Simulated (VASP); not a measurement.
# A vacancy on the O site in a supercell of HfO2, part 8 of 9

Wanted: what a vacancy on the O site costs in HfO2 and how the lattice relaxes round it. The start is a cell from a database of measured crystal structures.

VASP 6.6.1, plane waves and PAW; the level of theory is named at each step.

So far. Step 7 (The defect cell): The run ended after 41 ionic steps, 0.839 eV below its first step, once the forces on the free atoms met EDIFFG = -0.03. Step 7 (The defect cell): The 3 first neighbours (Hf) lie 2.02 Å from the site on average (1.99 to 2.07) in the perfect crystal and 1.99 Å on average after the relaxation (-1.8 %, spread from 1.93 to 2.08 Å).

## Step 10: Going on with the relaxation

Level of this step: PBEsol; plane waves and PAW (Hf, O) (VASP).

The relaxation goes on from its last finished geometry.

This cell carries charge +2, set by NELECT and balanced by a uniform background.

File INCAR:

```
SYSTEM = Hf16O31
PREC = Normal
ENCUT = 400
EDIFF = 1E-05
NELM = 120
ISMEAR = 0
SIGMA = 0.05
LREAL = Auto
ALGO = Fast
GGA = PS
NELECT = 248
NBANDS = 160
LASPH = .TRUE.
LORBIT = 11
LWAVE = True
LCHARG = .FALSE.
KPAR = 4
NCORE = 2
IBRION = 1
NSW = 50
ISIF = 2
EDIFFG = -0.03
POTIM = 0.3
MAXMIX = 40
ISYM = 0
```

File POSCAR:

```
Hf16O31
1.0
   -5.8480060744      5.0519912484      5.0973702803
    4.1261606382     -5.0519912484      5.0499820617
    5.8480060744      5.0519912484     -5.0973702803
Hf O
16 31
Direct
    0.5879958322      0.4928915276      0.3916115031
    0.0764876040      0.9886400878      0.3638377701
    0.0835440330      0.4913322451      0.8703505490
    0.5838423746      0.9940056595      0.8679534884
    0.8791270348      0.7601189248      0.8473063466
    0.3664684862      0.2357400872      0.8143186231
    0.3725702455      0.7547460246      0.3362388871
    0.8775857556      0.2662687967      0.3432269830
    0.4136276989      0.5094832664      0.6377780440
    0.9171215085      0.0021185996      0.6323189917
    0.9158091508      0.5083892554      0.1325202379
    0.4149229222      0.0090797283      0.1277317695
    0.1211086783      0.2463390952      0.1627945975
    0.6306905322      0.7651960168      0.1615683102
    0.6278580631      0.2392924018      0.6602012382
    0.1236554427      0.7415626246      0.6622304689
    0.9786873900      0.9552398275      0.1139285218
    0.9780043872      0.4513921807      0.6132786688
    0.4833875319      0.9501822194      0.6102066367
    0.6569055038      0.7933447617      0.7837241375
    0.1702804766      0.2943770447      0.8044762411
    0.1582490720      0.7977738472      0.2784969985
    0.6559113599      0.3119046022      0.2644657519
    0.5056949002      0.5360797355      0.8959961500
    0.0102210519      0.0459411670      0.8887719772
    0.0252500050      0.5525205784      0.3927454877
    0.5182313570      0.0483834766      0.3838722541
    0.3400429574      0.2110643837      0.2044056033
    0.8309022123      0.6977420062      0.2162414197
    0.8390710641      0.1961888505      0.7135487349
    0.3429537941      0.7053066834      0.7338614108
    0.8656434520      0.7160906646      0.5993446888
    0.3600459115      0.2094168636      0.5856566439
    0.3660383601      0.7104204407      0.0888847138
    0.8617859253      0.2172054762      0.0913187848
    0.3766139088      0.5381644799      0.4054262939
    0.8790163511      0.0437380865      0.4053926040
    0.8775062097      0.5318333700      0.8984923993
    0.3742516849      0.0368667517      0.8955844940
    0.1355044542      0.2867635969      0.4117381196
    0.6231969313      0.7472540003      0.3758407739
    0.6343550929      0.2853859448      0.9062749262
    0.1384795534      0.7864820131      0.9135487280
    0.6213279732      0.4633810037      0.6065094309
    0.1164252665      0.9562335528      0.5927511021
    0.1234854485      0.4650502713      0.1021255552
    0.6263535504      0.9780404380      0.1063171895
```

File KPOINTS:

```
Automatic mesh
0
Gamma
2 2 2
0 0 0
```

The projector-augmented-wave data sets are Hf and O (PBE family, release 64).

Started as:

```bash
$ mpirun -np 8 vasp_std
```

The program printed:

```text
[... set-up lines as in an earlier step ...]
 entering main loop
       N       E                     dE             d eps       ncg     rms          rms(c)
DAV:   1     0.118928505439E+04    0.11893E+04   -0.11212E+05  2560   0.118E+03
DAV:   2    -0.482488817477E+03   -0.16718E+04   -0.16219E+04  3184   0.292E+02
DAV:   3    -0.584162263222E+03   -0.10167E+03   -0.10105E+03  3072   0.780E+01
DAV:   4    -0.585815504755E+03   -0.16532E+01   -0.16480E+01  3224   0.102E+01
DAV:   5    -0.585849367289E+03   -0.33863E-01   -0.33815E-01  3112   0.130E+00BRMIX: very serious problems
 the old and the new charge density differ
 old charge density:   250.00000 new  247.99999
BRMIX: very serious problems
 the old and the new charge density differ
 old charge density:   250.00000 new  247.99999
BRMIX: very serious problems
 the old and the new charge density differ
 old charge density:   250.00000 new  247.99999
BRMIX: very serious problems
 the old and the new charge density differ
 old charge density:   250.00000 new  247.99999
    0.116E+02
RMM:   6    -0.511699821492E+03    0.74150E+02   -0.31143E+02  2560   0.371E+01    0.648E+01
RMM:   7    -0.511716025158E+03   -0.16204E-01   -0.45710E+01  2582   0.119E+01    0.200E+01
RMM:   8    -0.511164063342E+03    0.55196E+00   -0.60662E+00  2572   0.533E+00    0.305E+00
RMM:   9    -0.511276737044E+03   -0.11267E+00   -0.17481E+00  2824   0.231E+00    0.120E+00
RMM:  10    -0.511290410521E+03   -0.13673E-01   -0.21688E-01  2686   0.877E-01    0.639E-01
RMM:  11    -0.511291930215E+03   -0.15197E-02   -0.38393E-02  2778   0.358E-01    0.165E-01
RMM:  12    -0.511292171010E+03   -0.24080E-03   -0.54322E-03  2837   0.128E-01    0.141E-01
RMM:  13    -0.511292117734E+03    0.53276E-04   -0.16400E-03  2560   0.811E-02    0.798E-02
RMM:  14    -0.511292103068E+03    0.14667E-04   -0.28178E-04  2579   0.378E-02    0.221E-02
RMM:  15    -0.511292105554E+03   -0.24865E-05   -0.20155E-04  2472   0.279E-02    0.179E-02
RMM:  16    -0.511292099700E+03    0.58540E-05   -0.40222E-05  1987   0.134E-02
   1 F= -.51129210E+03 E0= -.51129210E+03  d E =-.511292E+03
 BRION: g(F)=  0.125E-02 g(S)=  0.000E+00
 bond charge predicted
       N       E                     dE             d eps       ncg     rms          rms(c)
DAV:   1    -0.511292518399E+03   -0.41285E-03   -0.10460E-01  2976   0.904E-01    0.134E-01
RMM:   2    -0.511292615644E+03   -0.97245E-04   -0.24715E-03  2560   0.130E-01    0.622E-02
RMM:   3    -0.511292575346E+03    0.40298E-04   -0.26837E-04  2568   0.394E-02    0.337E-02
RMM:   4    -0.511292569703E+03    0.56433E-05   -0.13146E-04  2342   0.231E-02    0.108E-02
RMM:   5    -0.511292571905E+03   -0.22018E-05   -0.44921E-05  2163   0.130E-02
   2 F= -.51129257E+03 E0= -.51129257E+03  d E =-.472204E-03
[...]
3 F= -.51129283E+03 E0= -.51129283E+03  d E =-.259201E-03
[...]
4 F= -.51129302E+03 E0= -.51129302E+03  d E =-.189478E-03
[...]
5 F= -.51129316E+03 E0= -.51129316E+03  d E =-.142644E-03
[...]
6 F= -.51129326E+03 E0= -.51129326E+03  d E =-.101572E-03
 BRION: g(F)=  0.132E-03 g(S)=  0.000E+00 retain N=  5 mean eig= 1.33
 eig:   2.661  2.661  0.540  0.399  0.399
 bond charge predicted
       N       E                     dE             d eps       ncg     rms          rms(c)
DAV:   1    -0.511293359542E+03   -0.96238E-04   -0.30605E-02  2752   0.486E-01    0.254E-02
RMM:   2    -0.511293401327E+03   -0.41786E-04   -0.48641E-04  2560   0.572E-02    0.599E-03
RMM:   3    -0.511293405324E+03   -0.39964E-05   -0.43603E-05  1932   0.149E-02
   7 F= -.51129341E+03 E0= -.51129341E+03  d E =-.140525E-03
 BRION: g(F)=  0.101E-03 g(S)=  0.000E+00 retain N=  6 mean eig= 1.89
 eig:   4.484  4.484  1.261  0.537  0.537  0.050
 reached required accuracy - stopping structural energy minimisation
 writing wavefunctions
```

It took 4.7 min on 8 MPI ranks of AMD EPYC 7R13 (Zen 3), shared host; peak memory 2.8 GiB; 28 min of CPU time.

From OUTCAR (step 10):

```text
NELECT = 248

 ion  position               nearest neighbor table
   1  0.588  0.493  0.392-  23 1.99  44 2.00  32 2.05  28 2.06  41 2.09  36 2.15  12 3.22   5 3.22
                             9 3.27  13 3.37   7 3.40  10 3.43  14 3.64  15 3.76   8 3.79
   2  0.076  0.989  0.364-  17 1.99  22 2.01  33 2.10  45 2.13  29 2.13  37 2.16  40 2.18  11 3.19
                             6 3.20  14 3.24  13 3.32  10 3.35   8 3.37   9 3.48   5 3.76   7 3.85
   3  0.084  0.491  0.870-  18 2.02  21 2.04  34 2.09  46 2.13  30 2.13  38 2.13  43 2.17  10 3.25
                             7 3.29  15 3.30  16 3.32   5 3.34  11 3.36  12 3.46   8 3.84
   4  0.584  0.994  0.868-  20 2.00  19 2.02  35 2.08  31 2.13  47 2.14  42 2.16  39 2.17   9 3.21
                             6 3.27  15 3.29  16 3.34  12 3.35   8 3.36  11 3.44  14 3.79   5 3.83
   5  0.879  0.760  0.847-  17 1.99  20 2.04  25 2.09  38 2.10  32 2.14  43 2.14  44 2.20  13 3.22
                             1 3.22  10 3.32   3 3.34  16 3.35   9 3.38  15 3.47   2 3.76   4 3.83
   6  0.366  0.236  0.814-  21 2.00  33 2.02  39 2.04  24 2.06  45 2.08  42 2.11   2 3.20   9 3.25
                            15 3.27   4 3.27  10 3.30  16 3.36  14 3.52
   7  0.373  0.755  0.336-  19 2.01  22 2.02  36 2.11  46 2.13  27 2.14  34 2.16  41 2.22  15 3.22
                             3 3.29  11 3.32  12 3.36  14 3.38   1 3.40  13 3.42   2 3.85   4 3.85
   8  0.878  0.266  0.343-  18 1.99  23 2.09  26 2.09  37 2.11  40 2.14  47 2.14  35 2.15  16 3.17
                            11 3.29  13 3.31  14 3.34  12 3.35   4 3.36   2 3.37   1 3.79   3 3.84
   9  0.414  0.509  0.638-  31 1.99  40 2.08  24 2.09  20 2.09  36 2.15  44 2.18  33 2.19   4 3.21
                             6 3.25   1 3.27  13 3.36   5 3.38  15 3.42   2 3.48  14 3.77  16 3.78
  10  0.917  0.002  0.632-  30 1.99  25 2.01  32 2.13  21 2.13  45 2.14  37 2.16  41 2.26   3 3.25
                             6 3.30  16 3.30   5 3.32  14 3.35   2 3.35   1 3.43  15 3.81  13 3.85
  11  0.916  0.508  0.133-  29 2.01  26 2.03  42 2.10  22 2.11  38 2.14  35 2.15  46 2.17   2 3.19
                             8 3.29  13 3.31   7 3.32  15 3.34   3 3.36   4 3.44  16 3.85
  12  0.415  0.009  0.128-  28 2.01  27 2.02  43 2.05  47 2.13  39 2.14  23 2.19  34 2.22   1 3.22
                            14 3.25  16 3.29   4 3.35   8 3.35   7 3.36   3 3.46  13 3.86  15 3.86
  13  0.121  0.246  0.163-  25 2.02  28 2.04  46 2.07  17 2.11  35 2.12  40 2.15  36 2.17   5 3.22
[...]
46  0.123  0.465  0.102-  13 2.07   3 2.13   7 2.13  11 2.17
  47  0.626  0.978  0.106-  14 2.00  12 2.13   4 2.14   8 2.14

 E-fermi :   3.9053

 k-point     1 :       0.0000    0.0000    0.0000
  band No.  band energies     occupation
    ...
    120       3.2112      2.00000
    121       3.3614      2.00000
    122       3.4040      2.00000
    123       3.5064      2.00000
    124       3.6623      2.00000
    125       7.0825      0.00000
    126       8.0830      0.00000
    127       8.2880      0.00000
    128       8.3243      0.00000
    129       8.4832      0.00000
    ...

  Total        8.2552114     17.3264824      1.1688498      3.1337027     -0.4077134      7.4682088
  in kB       25.8879162     54.3349530      3.6654527      9.8271296     -1.2785682     23.4199165
  external PRESSURE =      27.9627740 kB  Pullay stress =       0.0000000 kB

 POSITION                                       TOTAL-FORCE (eV/Angst)
 -----------------------------------------------------------------------------------
      0.88605      2.45958      3.48882         0.007128      0.004039      0.004887
      5.76020     -2.77012      3.52932         0.001423     -0.005133     -0.003221
      6.62709      2.33573     -1.52949        -0.000973      0.000761      0.001674
      5.76265      2.31272      3.57122         0.001580      0.001470      0.002311
      2.94977      4.88311      4.00041        -0.000190      0.004645     -0.001603
      3.59094      4.77505     -1.09273         0.002343     -0.008831      0.003582
      2.90193     -0.23127      3.99666        -0.004340      0.003027      0.001561
     -2.02626      4.82091      4.06917        -0.005374     -0.001557     -0.009375
      3.41332      2.73823      1.43026        -0.007455     -0.001302     -0.015791
     -1.65547      7.81711      1.46239         0.001478      0.001991      0.000863
     -2.48238      2.72669      6.56115        -0.002822     -0.004082      0.003927
     -1.64219      2.69571      1.50924        -0.003697      0.004235      0.001788
      1.25943      0.19015      1.03174         0.000189      0.001982      0.003366
      0.41350      0.13752      6.25601         0.002956     -0.002261     -0.002015
      1.17544      5.29928      1.04340        -0.005870      0.001837      0.001448
      6.20932      0.22340      0.99976         0.001758     -0.000832      0.003145
     -1.11612      0.69324      9.23088         0.002734     -0.004668      0.000278
     -0.27248      5.76005      4.13962        -0.006208      0.007124      0.005706
      4.66165      0.72445      4.15132         0.000014     -0.000651     -0.001016
      4.01538      3.27134      3.35913         0.003382      0.003764     -0.003179
      4.92624      3.44211     -1.74918         0.011124      0.020188     -0.014074
      3.99379     -1.82561      3.41817        -0.004780     -0.003688      0.010711
     -1.00146      3.07324      3.56972         0.000698     -0.001846     -0.002256
      4.49666      4.37097      0.71481         0.009160     -0.009355     -0.010755
[...]
-----------------------------------------------------------------------------------
    total drift:                                0.131145      0.041179     -0.053141

  FREE ENERGIE OF THE ION-ELECTRON SYSTEM (eV)
  ---------------------------------------------------
  free  energy   TOTEN  =      -511.2934053239 eV

  energy  without entropy=     -511.2934053239  energy(sigma->0) =     -511.29340532

[... 6 parts as in an earlier step ...]

[... 8 further parts left out ...]
```

Relaxation path:

| step | energy less that of the first step (eV) | largest force (eV/Å) |
| --- | --- | --- |
| 1 | 0.0000 | 0.0674 |
| 2 | -0.0005 | 0.0477 |
| 3 | -0.0007 | 0.0383 |
| 4 | -0.0009 | 0.0344 |
| 5 | -0.0011 | 0.0328 |
| 6 | -0.0012 | 0.0305 |
| 7 | -0.0013 | 0.0270 |

This step gave:

* electronic cycles: 36
* electrons: 248
* free energy (TOTEN): -511.2934 eV
* Fermi energy: 3.905 eV

The run ended after 7 ionic steps, 0.001 eV below its first step, once the forces on the free atoms met EDIFFG = -0.03.

The 3 first neighbours (Hf) lie 2.02 Å from the site on average (1.99 to 2.07) in the perfect crystal and 2.22 Å on average after the relaxation (+9.5 %).

## Step 11: Partial density of one level, charge 2

File INCAR:

```
SYSTEM = Hf16O31
PREC = Normal
ENCUT = 400
EDIFF = 1E-05
NELM = 120
ISMEAR = 0
SIGMA = 0.05
LREAL = Auto
ALGO = Fast
GGA = PS
NELECT = 248
NBANDS = 160
LASPH = .TRUE.
LWAVE = .FALSE.
LCHARG = .FALSE.
ISYM = 0
ISTART = 1
LPARD = .TRUE.
IBAND = 125
KPUSE = 1
LSEPB = .FALSE.
LSEPK = .FALSE.
```

File POSCAR:

```
Hf16O31
1.0
   -5.8480060744      5.0519912484      5.0973702803
    4.1261606382     -5.0519912484      5.0499820617
    5.8480060744      5.0519912484     -5.0973702803
Hf O
16 31
Direct
    0.5879348940      0.4928150450      0.3917340119
    0.0766256008      0.9888547978      0.3639076657
    0.0834253052      0.4911765415      0.8700895839
    0.5838128514      0.9939480380      0.8679196029
    0.8792182418      0.7600230102      0.8473763702
    0.3664999865      0.2356195328      0.8143004884
    0.3726511229      0.7547671538      0.3363379736
    0.8775121721      0.2663500938      0.3430970674
    0.4136669023      0.5095059833      0.6378483119
    0.9171217941      0.0022448768      0.6324552082
    0.9158090225      0.5085752541      0.1324918083
    0.4148794047      0.0090027259      0.1277159797
    0.1211670941      0.2462859533      0.1627567905
    0.6308178928      0.7652139547      0.1616161966
    0.6279328910      0.2391674999      0.6601827587
    0.1236226667      0.7415770708      0.6621739040
    0.9785048109      0.9550685448      0.1137847666
    0.9782292882      0.4512932648      0.6132187073
    0.4833176026      0.9500493902      0.6101297981
    0.6569510814      0.7932796399      0.7838627973
    0.1704604994      0.2943088688      0.8051858867
    0.1583145239      0.7979317335      0.2782526960
    0.6557640128      0.3118942680      0.2644530372
    0.5052046766      0.5359707999      0.8959626046
    0.0099991807      0.0458876995      0.8887925810
    0.0250820662      0.5526088530      0.3926480220
    0.5186737251      0.0482333973      0.3838854133
    0.3398641940      0.2108576824      0.2044691999
    0.8308984732      0.6978489199      0.2159082709
    0.8391381341      0.1961506591      0.7136291973
    0.3428965100      0.7052530290      0.7336346718
    0.8655975714      0.7160970547      0.5992352336
    0.3600504567      0.2094943580      0.5856651993
    0.3660562386      0.7105989117      0.0889657275
    0.8617931759      0.2172351366      0.0913080891
    0.3768036687      0.5382813567      0.4055685051
    0.8790284235      0.0437710909      0.4054468543
    0.8776858061      0.5319142037      0.8985027219
    0.3741438435      0.0368420587      0.8955767776
    0.1354525547      0.2868658903      0.4118443067
    0.6233704580      0.7472697323      0.3759145884
    0.6343213320      0.2854552115      0.9062017414
    0.1385280520      0.7866556510      0.9134873784
    0.6213591797      0.4633546513      0.6065223974
    0.1162334888      0.9560632107      0.5925144248
    0.1234818201      0.4651895664      0.1022697180
    0.6263358079      0.9781202937      0.1063692149
```

KPOINTS is that of step 10.

The WAVECAR or CHGCAR of an earlier step is read.

Started as:

```bash
$ mpirun -np 8 vasp_std
```

The program printed:

```text
[... 6 parts as in an earlier step ...]
```

It took 6.6 s on 8 MPI ranks; 32 s of CPU time.

(Continued in part 9 of 9.)

[Lines on the potential files, build, host, timing and source positions are cut from VASP's logs without a mark.]

[Logs are printed without paths, hosts, clocks, repeated set-up lines and the standing remarks that a program may print on its own settings, such as how far it seeks lower states.]

[Hosts, paths, dates, database ids (printed as entryN), source tags and the programs' standing remarks are cut or masked in the printed files.]

[Runs that stopped without an error message from VASP are left out.]

[In band tables of VASP the shares of atoms and orbitals are scaled to a sum of 1 inside the atoms' spheres.]
